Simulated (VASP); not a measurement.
# Mo2N (R-3m) in VASP: further runs

Runs on Mo2N. Level: PBEsol. Tasks: single point.

Everything below comes from runs of VASP 6.6.1. Logs are shortened: lines on timing, memory, paths and dates and some standing lists are left out, and cuts for length are marked.

## Step 1: Starting point

It takes space group R-3m (No. 166, trigonal). Conventional cell: a = 2.882 Å, b = 2.882 Å, c = 15.006 Å, α = 90.00°, β = 90.00°, γ = 120.00°. Mo (site symmetry 3m) is surrounded by 3 N at 2.15 Å. N (site symmetry -3m) is surrounded by 6 Mo at 2.15 Å.

The cell comes from a database or a generator and needn't be the stable form of this composition.

## Step 2: Single point, PBEsol

File INCAR:

```
PREC     = Accurate       # precision mode
ENCUT    = 520            # plane-wave cutoff, eV
EDIFF    = 1E-6           # SCF threshold, eV
ISMEAR   = 0              # smearing method
SIGMA    = 0.2            # smearing width, eV
LREAL    = False          # projectors in reciprocal space
LASPH    = True           # aspherical terms in the spheres
NELM     = 80             # most SCF steps
ALGO     = Normal         # electronic algorithm
ISIF     = 2              # what is computed and relaxed
LWAVE    = False          # write WAVECAR
LCHARG   = False          # write CHGCAR
GGA      = PS             # functional
NBANDS   = 24             # bands
```

File KPOINTS:

```
regular mesh
0
Gamma
  9 9 9
```

File POSCAR:

```
Mo2N
1.0
    1.4407811828      0.8318354038      5.0020960731
   -1.4407811828      0.8318354038      5.0020960731
    0.0000000000     -1.6636708075      5.0020960731
Mo N
2 1
Direct
    0.2428914800      0.2428914800      0.2428914800
    0.7571085200      0.7571085200      0.7571085200
    0.0000000000      0.0000000000      0.0000000000
```

Potentials or basis: VASP PAW PBE potentials, release 64 (Mo_sv, N).

Command:

```
$ cat potpaw_PBE.64/Mo_sv/POTCAR potpaw_PBE.64/N/POTCAR > POTCAR
$ mpirun -np 1 vasp_std > vasp.out
```

OUTCAR:

```text
PREC = Accurate
   ENCUT = 520
   EDIFF = 1E-6
   ISMEAR = 0
   LREAL = False
   LASPH = True
   NELM = 80
   ISIF = 2
   GGA = PS

 ion  position               nearest neighbor table
   1  0.243  0.243  0.243-   3 2.15   3 2.15   3 2.15   2 2.83   2 2.83   2 2.83   2 3.18   2 3.18
                             2 3.18
   2  0.757  0.757  0.757-   3 2.15   3 2.15   3 2.15   1 2.83   1 2.83   1 2.83   1 3.18   1 3.18
                             1 3.18
   3  0.000  0.000  0.000-   2 2.15   2 2.15   1 2.15   1 2.15   2 2.15   1 2.15

  LATTYP: Found a trigonal (rhomboedric) cell.
 ALAT       =     5.2715050678
 COS(alpha) =     0.8505978682

  Lattice vectors:

 A1 = (   1.4407811828,   0.8318354038,   5.0020960731)
 A2 = (  -1.4407811828,   0.8318354038,   5.0020960731)
 A3 = (   0.0000000000,  -1.6636708075,   5.0020960731)

Analysis of symmetry for initial positions (statically):
=====================================================================
 Subroutine PRICEL returns:
 Original cell was already a primitive cell.

 Routine SETGRP: Setting up the symmetry group for a
 trigonal (rhombohedral) supercell.

 Subroutine GETGRP returns: Found 12 space group operations
 (whereof 12 operations were pure point group operations)
 out of a pool of 12 trial point group operations.

The static configuration has the point symmetry D_3d.

Analysis of symmetry for dynamics (positions and initial velocities):
=====================================================================
 Subroutine PRICEL returns:
 Original cell was already a primitive cell.

 Routine SETGRP: Setting up the symmetry group for a
 trigonal (rhombohedral) supercell.

 Subroutine GETGRP returns: Found 12 space group operations
 (whereof 12 operations were pure point group operations)
 out of a pool of 12 trial point group operations.

The dynamic configuration has the point symmetry D_3d.

 Subroutine INISYM returns: Found 12 space group operations
 (whereof 12 operations are pure point group operations),
 and found     1 'primitive' translations

----------------------------------------------------------------------------------------

                                     Primitive cell

  volume of cell :      35.9699

  direct lattice vectors                    reciprocal lattice vectors
[... 81 lines left out ...]
   ISTART =      0    job   : 0-new  1-cont  2-samecut
   ICHARG =      2    charge: 1-file 2-atom 10-const
   ISPIN  =      1    spin polarized calculation?
   LNONCOLLINEAR =      F non collinear calculations
   LSORBIT =      F    spin-orbit coupling
   LASPH  =      T    aspherical Exc in radial PAW
   ENCUT  =  520.0 eV  38.22 Ry    6.18 a.u.   9.80  9.80  9.80*2*pi/ulx,y,z
   NELM   =     80;   NELMIN=  2; NELMDL= -5     # of ELM steps
   EDIFF  = 0.1E-05   stopping-criterion for ELM
   LREAL  =      F    real-space projection
   EDIFFG = 0.1E-04   stopping-criterion for IOM
   NSW    =      0    number of steps for IOM
   IBRION =     -1    ionic relax: 0-MD 1-quasi-New 2-CG
   NFREE  =      0    steps in history (QN), initial steepest desc. (CG)
   ISIF   =      2    stress and relaxation
   ISYM   =      2    0-nonsym 1-usesym 2-fastsym
   POTIM  = 0.5000    time-step for ionic-motion
   TEBEG  =    0.0;   TEEND  =   0.0 temperature during run
   PSTRESS=    0.0 pullay stress
   NELECT =      33.0000    total number of electrons
   NUPDOWN=      -1.0000    fix difference up-down
   EMIN   =  10.00;   EMAX   =-10.00  energy-range for DOS
   EFERMI =   0.00;   METHOD = LEGACY
   ISMEAR =     0;   SIGMA  =   0.20  broadening in eV -4-tet -1-fermi 0-gaus
   EFERMI_NEDOS =   21; number of points for ismear=-14 and -15
   IALGO  =     38    algorithm
   IMIX   =      4    mixing-type and parameters
     AMIX     =   0.40;   BMIX     =  1.00
     AMIX_MAG =   1.60;   BMIX_MAG =  1.00
  volume/ion in A,a.u.               =      11.99        80.91
  Fermi-wavevector in a.u.,A,eV,Ry     =   1.590743  3.006068 34.429025  2.530462
  Thomas-Fermi vector in A             =   2.689390
   LORBIT       =      0    0 simple, 1 ext, 2 COOP (PROOUT), +10 PAW based schemes
   GGA     = PS    functional components
   LHFCALC =     F    Hartree Fock is set to
   AEXX    =    0.0000 exact exchange contribution
   IVDW    =     0    specifies the selected vdW correction
   LEPSILON=     F    determine dielectric tensor
   LRPA    =     F    only Hartree local field effects (RPA)
 non-spin polarized calculation
 Gauss-broadening in eV      SIGMA  =   0.20
  energy-cutoff  :      520.00
  volume of cell :       35.97
 maximum number of plane-waves:       991
   NGX = 19   NGY = 19   NGZ = 19

 number of electron      33.0000000 magnetization

 Free energy of the ion-electron system (eV)
  ---------------------------------------------------
  ext. energy  EPLUGINS =         0.00000000
  ---------------------------------------------------
  free energy    TOTEN  =       -33.27641559 eV

  energy without entropy =      -33.24219863  energy(sigma->0) =      -33.25930711

 E-fermi :  12.6026     XC(G=0): -13.7276

 val. band max:       12.5960158097   @ k =  -0.4444  -0.4444   0.3333
 cond. band min:      12.6078401158   @ k =  -0.4444  -0.4444   0.1111
 fundamental gap:      0.0118243061
 Fermi energy:        12.6025910314

 k-point     1 :       0.0000    0.0000    0.0000
  band No.  band energies     occupation
      1     -48.7703      2.00000
      2     -48.6276      2.00000
      3     -23.3910      2.00000
      4     -22.4280      2.00000
      5     -22.4112      2.00000
      6     -22.4112      2.00000
[... 637 lines left out ...]
     23      17.8437      0.00000
     24      21.2900      0.00000

 [... further k-points ...]
[... 5 lines left out ...]
  --------------------------------------------------------------------------------------
  -------------------------------------------------------------------------------------
  Total       -1.1485324     -1.1485324     -2.0310810      0.0000000     -0.0000000      0.0000000
  in kB      -51.1581856    -51.1581856    -90.4688594      0.0000000     -0.0000000      0.0000000
  external PRESSURE =     -64.2617435 kB  Pullay stress =       0.0000000 kB

 VOLUME and BASIS-vectors are now :
 -----------------------------------------------------------------------------
  energy-cutoff  :      520.00
  volume of cell :       35.97
      direct lattice vectors                 reciprocal lattice vectors
     1.440781183  0.831835404  5.002096073     0.347033960  0.200360150  0.066638731
    -1.440781183  0.831835404  5.002096073    -0.347033960  0.200360150  0.066638731
     0.000000000 -1.663670807  5.002096073     0.000000000 -0.400720301  0.066638731

 POSITION                                       TOTAL-FORCE (eV/Angst)
 -----------------------------------------------------------------------------------
      0.00000      0.00000      3.64490         0.000000      0.000000      0.250606
      0.00000      0.00000     11.36139         0.000000     -0.000000     -0.250606
      0.00000      0.00000      0.00000         0.000000     -0.000000     -0.000000
 -----------------------------------------------------------------------------------
    total drift:                                0.000000     -0.000000      0.000000

  FREE ENERGIE OF THE ION-ELECTRON SYSTEM (eV)
  ---------------------------------------------------
  free  energy   TOTEN  =       -33.2764155916 eV

  energy  without entropy=      -33.2421986290  energy(sigma->0) =      -33.25930711
```

stdout:

```text
POSCAR found type information on POSCAR MoN
 POSCAR found :  2 types and       3 ions
 scaLAPACK will be used
 -----------------------------------------------------------------------------
|                                                                             |
|                                                                             |
|     You enforced a specific xc type in the INCAR file but a different       |
|     I HOPE YOU KNOW WHAT YOU ARE DOING!                                     |
|                                                                             |
 -----------------------------------------------------------------------------

 LDA part: xc-table for (Slater+PW92), standard interpolation
 POSCAR, INCAR and KPOINTS ok, starting setup
 FFT: planning ... GRIDC
 FFT: planning ... GRID_SOFT
 FFT: planning ... GRID
 WAVECAR not read
 entering main loop
```

Run time: 83 s. Hardware: 1 thread of AMD EPYC 9R45 (Zen 5), shared host; peak memory 0.24 GiB.

Results:

* Free energy: -33.2764 eV
* Pressure: -6.4 GPa
* Largest force: 0.251 eV/Å
* Band gap on the k mesh: none (metal or under the smearing width)

Forces in eV/Å, atoms in the order of the input:
```
Mo   0.000  0.000  0.251
Mo   0.000  0.000 -0.251
N    0.000  0.000  0.000
```

Caveat: the PAW data sets were made with another functional, which shifts forces and pressure a little.

## Step 3: Single point, PBEsol

File INCAR:

```
SYSTEM = Mo2N
ALGO = Normal
EDIFF = 1E-6
ENCUT = 520
GGA = PS
ISIF = 2
ISMEAR = 0
LASPH = .TRUE.
LCHARG = .FALSE.
LREAL = .FALSE.
LWAVE = .FALSE.
NBANDS = 24
NELM = 60
PREC = Accurate
SIGMA = 0.4
```

File KPOINTS:

```
k-points
0
G
  9 9 9
  0 0 0
```

POSCAR is that of step 2.

Potentials or basis: VASP PAW PBE potentials, release 64 (Mo_sv, N).

Command:

```
$ cat potpaw_PBE.64/Mo_sv/POTCAR potpaw_PBE.64/N/POTCAR > POTCAR
$ mpirun -np 1 vasp_std > vasp.out
```

Wall time 84 s (1 thread of AMD EPYC 9R45 (Zen 5), shared host); peak memory 0.24 GiB.

The run converged. Its results:

```
Free energy            : -33.3283 eV
Pressure               : -6.1 GPa
Largest force          : 0.207 eV/Å
Band gap on the k mesh : none (metal or under the smearing width)
```

Forces on the atoms (eV/Å):
```
Mo   0.000  0.000  0.207
Mo   0.000  0.000 -0.207
N    0.000  0.000  0.000
```

Stress tensor (GPa, compression positive):
```
-4.76  0.00  0.00
 0.00 -4.76  0.00
 0.00  0.00 -8.91
```

Levels at points of the mesh, in eV from the Fermi level:
```
           k point  band 13  band 14  band 15  band 16  band 17  band 18  band 19  band 20  band 21  band 22
(0.00, 0.00, 0.00)    -4.05    -1.77    -1.45    -1.45    -0.42     0.49     0.49     0.98     0.98     3.68
```

Caveat: the PAW data sets were made with another functional, which shifts forces and pressure a little.
